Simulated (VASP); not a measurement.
# LuB2Os3 (P6/mmm) in VASP: single point with r2SCAN

Aim: the single point of LuB2Os3 with r2SCAN.

All numbers are computed with VASP 6.6.1; they aren't measurements. Logs are shortened: lines on timing, memory, paths and dates and some standing lists are left out, and cuts for length are marked.

## 1. Starting point

Symmetry: P6/mmm, No. 191, hexagonal system. The conventional cell has a = 5.484 Å, b = 5.484 Å, c = 3.080 Å, α = 90.00°, β = 90.00°, γ = 120.00°. Around B (site symmetry -6m2) lie 6 Os at 2.21 Å. Os (site symmetry mmm) is surrounded by 4 B at 2.21 Å. Lu (site symmetry 6/mmm) is surrounded by 2 Lu at 3.08 Å and 12 Os at 3.15 Å and 6 B at 3.17 Å.

## 2. Single point, r2SCAN

Contents of POSCAR:

```
LuB2Os3
1.0
    5.4843400900      0.0000000000      0.0000000000
   -2.7421700500      4.7495792700      0.0000000000
    0.0000000000      0.0000000000      3.0804799300
B Os Lu
2 3 1
Direct
    0.3333000000      0.6667000000      0.0000000000
    0.6666000000      0.3333000000      0.0000000000
    0.5000000000      0.0000000000      0.5000000000
    0.5000000000      0.5000000000      0.5000000000
    0.0000000000      0.5000000000      0.5000000000
    0.0000000000      0.0000000000      0.0000000000
```

Contents of INCAR.step1:

```
PREC     = Accurate       # precision mode
ENCUT    = 520            # plane-wave cutoff, eV
ISMEAR   = 0              # smearing method
SIGMA    = 0.0135         # smearing width, eV
LREAL    = F              # projectors in reciprocal space
LASPH    = T              # aspherical terms in the spheres
NELM     = 100            # most SCF steps
NBANDS   = 36             # bands
GGA      = PE             # functional
ALGO     = Normal         # electronic algorithm
EDIFF    = 1E-4           # SCF threshold, eV
LWAVE    = T              # write WAVECAR
LCHARG   = F              # write CHGCAR
```

Contents of INCAR.step2:

```
PREC     = Accurate       # precision mode
ENCUT    = 520            # plane-wave cutoff, eV
EDIFF    = 1E-6           # SCF threshold, eV
ISMEAR   = 0              # smearing method
SIGMA    = 0.0135         # smearing width, eV
LREAL    = F              # projectors in reciprocal space
LASPH    = T              # aspherical terms in the spheres
NELM     = 100            # most SCF steps
ALGO     = Normal         # electronic algorithm
ISIF     = 2              # what is computed and relaxed
LWAVE    = F              # write WAVECAR
LCHARG   = F              # write CHGCAR
METAGGA  = R2SCAN         # meta-GGA
LMIXTAU  = T            
NBANDS   = 36             # bands
ISTART   = 1
```

Contents of KPOINTS:

```
Automatic mesh
0
Gamma
  6 6 8
```

Potentials or basis: VASP PAW PBE potentials, release 64 (B, Os, Lu).

On the command line:

```
> cat potpaw_PBE.64/B/POTCAR potpaw_PBE.64/Os/POTCAR potpaw_PBE.64/Lu/POTCAR > POTCAR
> cp INCAR.step1 INCAR
> mpirun -np 1 vasp_std > vasp.out
> cp INCAR.step2 INCAR
> mpirun -np 1 vasp_std > vasp.out
```

OUTCAR:

```text
PREC = Accurate
   ENCUT = 520
   EDIFF = 1E-6
   ISMEAR = 0
   LREAL = F
   LASPH = T
   NELM = 100
   ISIF = 2
   METAGGA = R2SCAN
   ISTART = 1

 ion  position               nearest neighbor table
   1  0.333  0.667  0.000-   5 2.21   5 2.21   3 2.21   3 2.21   4 2.21   4 2.21
   2  0.667  0.333  0.000-   4 2.21   4 2.21   3 2.21   3 2.21   5 2.21   5 2.21
   3  0.500  0.000  0.500-   1 2.21   1 2.21   2 2.21   2 2.21   5 2.74   5 2.74   4 2.74   4 2.74
                             6 3.15   6 3.15   6 3.15   6 3.15
   4  0.500  0.500  0.500-   2 2.21   2 2.21   1 2.21   1 2.21   5 2.74   5 2.74   3 2.74   3 2.74
                             6 3.15   6 3.15   6 3.15   6 3.15
   5  0.000  0.500  0.500-   1 2.21   1 2.21   2 2.21   2 2.21   4 2.74   4 2.74   3 2.74   3 2.74
                             6 3.15   6 3.15   6 3.15   6 3.15
   6  0.000  0.000  0.000-   3 3.15   3 3.15   3 3.15   3 3.15   4 3.15   4 3.15   4 3.15   4 3.15
                             5 3.15   5 3.15   5 3.15   5 3.15

  LATTYP: Found a hexagonal cell.
 ALAT       =     5.4843400900
 C/A-ratio  =     0.5616865255

  Lattice vectors:

 A1 = (   5.4843400900,   0.0000000000,   0.0000000000)
 A2 = (  -2.7421700500,   4.7495792700,   0.0000000000)
 A3 = (   0.0000000000,   0.0000000000,   3.0804799300)

Analysis of symmetry for initial positions (statically):
=====================================================================
 Subroutine PRICEL returns:
 Original cell was already a primitive cell.

 Routine SETGRP: Setting up the symmetry group for a
 hexagonal supercell.

 Subroutine GETGRP returns: Found  4 space group operations
 (whereof  4 operations were pure point group operations)
 out of a pool of 24 trial point group operations.

The static configuration has the point symmetry C_2v.

Analysis of symmetry for dynamics (positions and initial velocities):
=====================================================================
 Subroutine PRICEL returns:
 Original cell was already a primitive cell.

 Routine SETGRP: Setting up the symmetry group for a
 hexagonal supercell.

 Subroutine GETGRP returns: Found  4 space group operations
 (whereof  4 operations were pure point group operations)
 out of a pool of 24 trial point group operations.

The dynamic configuration has the point symmetry C_2v.

 Subroutine INISYM returns: Found  4 space group operations
 (whereof  4 operations are pure point group operations),
 and found     1 'primitive' translations

----------------------------------------------------------------------------------------

                                     Primitive cell

  volume of cell :      80.2413

  direct lattice vectors                    reciprocal lattice vectors
     5.484340090  0.000000000  0.000000000     0.182337343  0.105272483  0.000000000
    -2.742170050  4.749579270  0.000000000     0.000000000  0.210544965  0.000000000
     0.000000000  0.000000000  3.080479930     0.000000000  0.000000000  0.324624741

  length of vectors
     5.484340090  5.484341330  3.080479930     0.210545012  0.210544965  0.324624741

  position of ions in fractional coordinates (direct lattice)
     0.333300000  0.666700000  0.000000000
     0.666600000  0.333300000  0.000000000
     0.500000000  0.000000000  0.500000000
     0.500000000  0.500000000  0.500000000
     0.000000000  0.500000000  0.500000000
     0.000000000  0.000000000  0.000000000

  ion indices of the primitive-cell ions
   primitive index   ion index
                 1           1
                 2           2
                 3           3
                 4           4
                 5           5
                 6           6

----------------------------------------------------------------------------------------

 KPOINTS: Automatic mesh

Automatic generation of k-mesh.
 Grid dimensions read from file:
 generate k-points for:    6    6    8

 Generating k-lattice:

  Cartesian coordinates                     Fractional coordinates (reciprocal lattice)
     0.030389557  0.017545414  0.000000000     0.166666667 -0.000000000  0.000000000
     0.000000000  0.035090827  0.000000000     0.000000000  0.166666667  0.000000000
     0.000000000  0.000000000  0.040578093     0.000000000  0.000000000  0.125000000

  Length of vectors
     0.035090835  0.035090827  0.040578093

  Shift w.r.t. Gamma in fractional coordinates (k-lattice)
     0.000000000  0.000000000  0.000000000

 Subroutine IBZKPT returns following result:
 ===========================================

 Found     65 irreducible k-points:

 Following reciprocal coordinates:
            Coordinates               Weight
  0.000000  0.000000  0.000000      1.000000
  0.166667  0.000000  0.000000      4.000000
  0.000000  0.166667  0.000000      2.000000
  0.333333  0.000000  0.000000      4.000000
  0.000000  0.333333  0.000000      2.000000
  0.500000  0.000000  0.000000      2.000000
[... 16 lines left out ...]
  0.333333  0.166667  0.125000      8.000000
 -0.166667  0.500000  0.125000      8.000000
 [... further k-points ...]
   k-points           NKPTS =     65   k-points in BZ     NKDIM =     65   number of bands    NBANDS=     36
   number of dos      NEDOS =    301   number of ions     NIONS =      6
   total plane-waves  NPLWV =  42336
   dimension x,y,z NGX =    42 NGY =   42 NGZ =   24
   dimension x,y,z NGXF=    84 NGYF=   84 NGZF=   48
   ions per type =               2   3   1
   NGX,Y,Z   is equivalent  to a cutoff of  12.73, 12.73, 12.95 a.u.
   NGXF,Y,Z  is equivalent  to a cutoff of  25.46, 25.46, 25.90 a.u.
 SYSTEM =  unknown system
   PREC   = accura    normal or accurate (medium, high low for compatibility)
   ISTART =      1    job   : 0-new  1-cont  2-samecut
   ICHARG =      0    charge: 1-file 2-atom 10-const
   ISPIN  =      1    spin polarized calculation?
   LNONCOLLINEAR =      F non collinear calculations
   LSORBIT =      F    spin-orbit coupling
   LASPH  =      T    aspherical Exc in radial PAW
   ENCUT  =  520.0 eV  38.22 Ry    6.18 a.u.  10.20 10.20  5.73*2*pi/ulx,y,z
   NELM   =    100;   NELMIN=  2; NELMDL=  0     # of ELM steps
   EDIFF  = 0.1E-05   stopping-criterion for ELM
   LREAL  =      F    real-space projection
   EDIFFG = 0.1E-04   stopping-criterion for IOM
   NSW    =      0    number of steps for IOM
   IBRION =     -1    ionic relax: 0-MD 1-quasi-New 2-CG
   NFREE  =      0    steps in history (QN), initial steepest desc. (CG)
   ISIF   =      2    stress and relaxation
   ISYM   =      2    0-nonsym 1-usesym 2-fastsym
   POTIM  = 0.5000    time-step for ionic-motion
   TEBEG  =    0.0;   TEEND  =   0.0 temperature during run
   PSTRESS=    0.0 pullay stress
   NELECT =      55.0000    total number of electrons
   NUPDOWN=      -1.0000    fix difference up-down
   EMIN   =  10.00;   EMAX   =-10.00  energy-range for DOS
   EFERMI =   0.00;   METHOD = LEGACY
   ISMEAR =     0;   SIGMA  =   0.01  broadening in eV -4-tet -1-fermi 0-gaus
   EFERMI_NEDOS =   21; number of points for ismear=-14 and -15
   IALGO  =     38    algorithm
   IMIX   =      4    mixing-type and parameters
     AMIX     =   0.40;   BMIX     =  1.00
     AMIX_MAG =   1.60;   BMIX_MAG =  1.00
  volume/ion in A,a.u.               =      13.37        90.25
  Fermi-wavevector in a.u.,A,eV,Ry     =   1.443432  2.727692 28.347696  2.083497
  Thomas-Fermi vector in A             =   2.561841
   LORBIT       =      0    0 simple, 1 ext, 2 COOP (PROOUT), +10 PAW based schemes
   METAGGA = R2SCAN    functional components
   LHFCALC =     F    Hartree Fock is set to
   AEXX    =    0.0000 exact exchange contribution
   IVDW    =     0    specifies the selected vdW correction
   LEPSILON=     F    determine dielectric tensor
   LRPA    =     F    only Hartree local field effects (RPA)
 non-spin polarized calculation
 Gauss-broadening in eV      SIGMA  =   0.01
  energy-cutoff  :      520.00
  volume of cell :       80.24
 maximum number of plane-waves:      2178
 NGX is ok and might be reduce to    42
   NGX = 21   NGY = 21   NGZ = 11

 number of electron      55.0000006 magnetization

 Free energy of the ion-electron system (eV)
  ---------------------------------------------------
  ext. energy  EPLUGINS =         0.00000000
  ---------------------------------------------------
  free energy    TOTEN  =      -213.97409858 eV

  energy without entropy =     -213.97320409  energy(sigma->0) =     -213.97365134

 E-fermi :   6.5239     XC(G=0): -14.1007

 val. band max:        6.5159307281   @ k =   0.1667   0.1667   0.2500
 cond. band min:       6.5258747671   @ k =   0.1667   0.0000   0.1250
 fundamental gap:      0.0099440389
 Fermi energy:         6.5239386162

 k-point     1 :       0.0000    0.0000    0.0000
  band No.  band energies     occupation
      1     -50.8538      2.00000
      2     -20.8522      2.00000
      3     -20.8521      2.00000
      4     -20.6307      2.00000
      5      -5.9777      2.00000
      6      -0.8128      2.00000
[... 28 lines left out ...]
     35      12.2338      0.00000
     36      12.2349      0.00000

 k-point     2 :       0.1667    0.0000    0.0000
  band No.  band energies     occupation
      1     -50.8538      2.00000
      2     -20.8565      2.00000
      3     -20.8537      2.00000
      4     -20.6310      2.00000
      5      -5.7588      2.00000
      6      -1.6610      2.00000
[... 28 lines left out ...]
     35      11.7535      0.00000
     36      12.0284      0.00000

 k-point     3 :       0.0000    0.1667    0.0000
  band No.  band energies     occupation
      1     -50.8538      2.00000
      2     -20.8565      2.00000
      3     -20.8537      2.00000
      4     -20.6310      2.00000
      5      -5.7588      2.00000
      6      -1.6613      2.00000
[... 28 lines left out ...]
     35      11.7526      0.00000
     36      12.0292      0.00000
[... 742 lines left out ...]
 k-point    23 :       0.3333    0.1667    0.1250
  band No.  band energies     occupation
      1     -50.8470      2.00000
      2     -20.8524      2.00000
      3     -20.8462      2.00000
      4     -20.7465      2.00000
      5      -4.4163      2.00000
      6      -3.1534      2.00000
[... 28 lines left out ...]
     35      11.4189      0.00000
     36      11.8293      0.00000

 k-point    24 :      -0.1667    0.5000    0.1250
  band No.  band energies     occupation
      1     -50.8470      2.00000
      2     -20.8524      2.00000
      3     -20.8462      2.00000
      4     -20.7465      2.00000
      5      -4.4160      2.00000
      6      -3.1538      2.00000
[... 28 lines left out ...]
     35      11.4189      0.00000
     36      11.8298      0.00000

 [... further k-points ...]

------------------------ aborting loop because EDIFF is reached ----------------------------------------

  FORCE on cell =-STRESS in cart. coord.  units (eV):
  Direction    XX          YY          ZZ          XY          YZ          ZX
  --------------------------------------------------------------------------------------
  -------------------------------------------------------------------------------------
  Total       -1.0830815     -1.0764992     -4.3422611      0.0000000      0.0000000      0.0000000
  in kB      -21.6258823    -21.4944535    -86.7018996      0.0000000      0.0000000      0.0000000
  external PRESSURE =     -43.2740785 kB  Pullay stress =       0.0000000 kB

 VOLUME and BASIS-vectors are now :
 -----------------------------------------------------------------------------
  energy-cutoff  :      520.00
  volume of cell :       80.24
      direct lattice vectors                 reciprocal lattice vectors
     5.484340090  0.000000000  0.000000000     0.182337343  0.105272483  0.000000000
    -2.742170050  4.749579270  0.000000000     0.000000000  0.210544965  0.000000000
     0.000000000  0.000000000  3.080479930     0.000000000  0.000000000  0.324624741

 POSITION                                       TOTAL-FORCE (eV/Angst)
 -----------------------------------------------------------------------------------
     -0.00027      3.16654      0.00000         0.001218     -0.002086      0.000000
      2.74190      1.58303      0.00000         0.001218      0.002086      0.000000
      2.74217      0.00000      1.54024         0.000775      0.000000      0.000000
      1.37109      2.37479      1.54024        -0.001632      0.001389      0.000000
     -1.37109      2.37479      1.54024        -0.001632     -0.001389      0.000000
      0.00000      0.00000      0.00000         0.000052      0.000000      0.000000
 -----------------------------------------------------------------------------------
    total drift:                               -0.000000     -0.000000      0.000000

  FREE ENERGIE OF THE ION-ELECTRON SYSTEM (eV)
  ---------------------------------------------------
  free  energy   TOTEN  =      -213.9740985828 eV

  energy  without entropy=     -213.9732040948  energy(sigma->0) =     -213.97365134
```

Wall time 7 min (1 thread of Intel Xeon 6975P-C (Granite Rapids), shared host); peak memory 0.35 GiB.

Results:

| Quantity | Value |
| --- | --- |
| Free energy | -213.9741 eV |
| Pressure | -4.3 GPa |
| Band gap on the k mesh | none (metal or under the smearing width) |

Forces in eV/Å, atoms in the order of the input:
```
B    0.001 -0.002  0.000
B    0.001  0.002  0.000
Os   0.001  0.000  0.000
Os  -0.002  0.001  0.000
Os  -0.002 -0.001  0.000
Lu   0.000  0.000  0.000
```

Stress tensor (GPa, compression positive):
```
-2.16  0.00  0.00
 0.00 -2.15  0.00
 0.00  0.00 -8.67
```

Caveat: the PAW data sets were made with another functional, which shifts forces and pressure a little. Spin-orbit coupling is left out, which matters for the levels of Lu, Os.
